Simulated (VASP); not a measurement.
Write the native input for VASP 6.6.1 that does the following.

- Task: single point
- Functional: PBEsol
- Potentials or basis: VASP PAW PBE potentials, release 64 (Ta_pv, Al)
- Cutoff: 520 eV
- k mesh: 16 × 16 × 16
- Occupations: gaussian, width 0.15 eV
- Spin: no spin polarisation
- Dipole correction: no
- Further INCAR settings: ALGO = Fast; EDIFF = 1e-06; NBANDS = 18

The structure of TaAl3 lies in POSCAR:

```
TaAl3
1.0
   -1.8964948761      1.8964948761      4.5639149194
    1.8964948761     -1.8964948761      4.5639149194
    1.8964948761      1.8964948761     -4.5639149194
Ta Al
1 3
Direct
    0.5000000000      0.5000000000      0.0000000000
    0.0000000000      0.0000000000      0.0000000000
    0.7500000000      0.2500000000      0.5000000000
    0.2500000000      0.7500000000      0.5000000000
```

The input as run:

INCAR

```
SYSTEM = TaAl3
ALGO     = Fast           ! electronic algorithm
EDIFF    = 1E-6           ! SCF threshold, eV
ENCUT    = 520            ! plane-wave cutoff, eV
GGA      = PS             ! functional
ISIF     = 2              ! what is computed and relaxed
ISMEAR   = 0              ! smearing method
LASPH    = .TRUE.         ! aspherical terms in the spheres
LCHARG   = .TRUE.         ! write CHGCAR
LELF     = .TRUE.         ! ELF
LREAL    = .FALSE.        ! projectors in reciprocal space
LVHAR    = .TRUE.       
LWAVE    = .FALSE.        ! write WAVECAR
NBANDS   = 18             ! bands
NELM     = 80             ! most SCF steps
PREC     = Accurate       ! precision mode
SIGMA    = 0.15           ! smearing width, eV
```

KPOINTS

```
k-points
0
G
  16 16 16
  0 0 0
```

Potentials or basis: VASP PAW PBE potentials, release 64 (Ta_pv, Al).

The run is started by

```bash
$ cat potpaw_PBE.64/Ta_pv/POTCAR potpaw_PBE.64/Al/POTCAR > POTCAR
$ mpirun -np 1 vasp_std > vasp.out
```

It gave:

```yaml
Pressure: -5.4 GPa
Band_gap_on_the_k_mesh: zero (bands 10 and 11 overlap by 0.74 eV)
```

Caveat: the stress differs along the axes, from -17 to 0 GPa; the PAW data sets were made with another functional, which shifts forces and pressure a little; spin-orbit coupling is left out, which moves the levels of the heavy elements.

Wall time 4.5 min on 1 thread of Intel(R) Xeon(R) 6975P-C (Granite Rapids), on a shared host, peak memory 0.53 GiB.
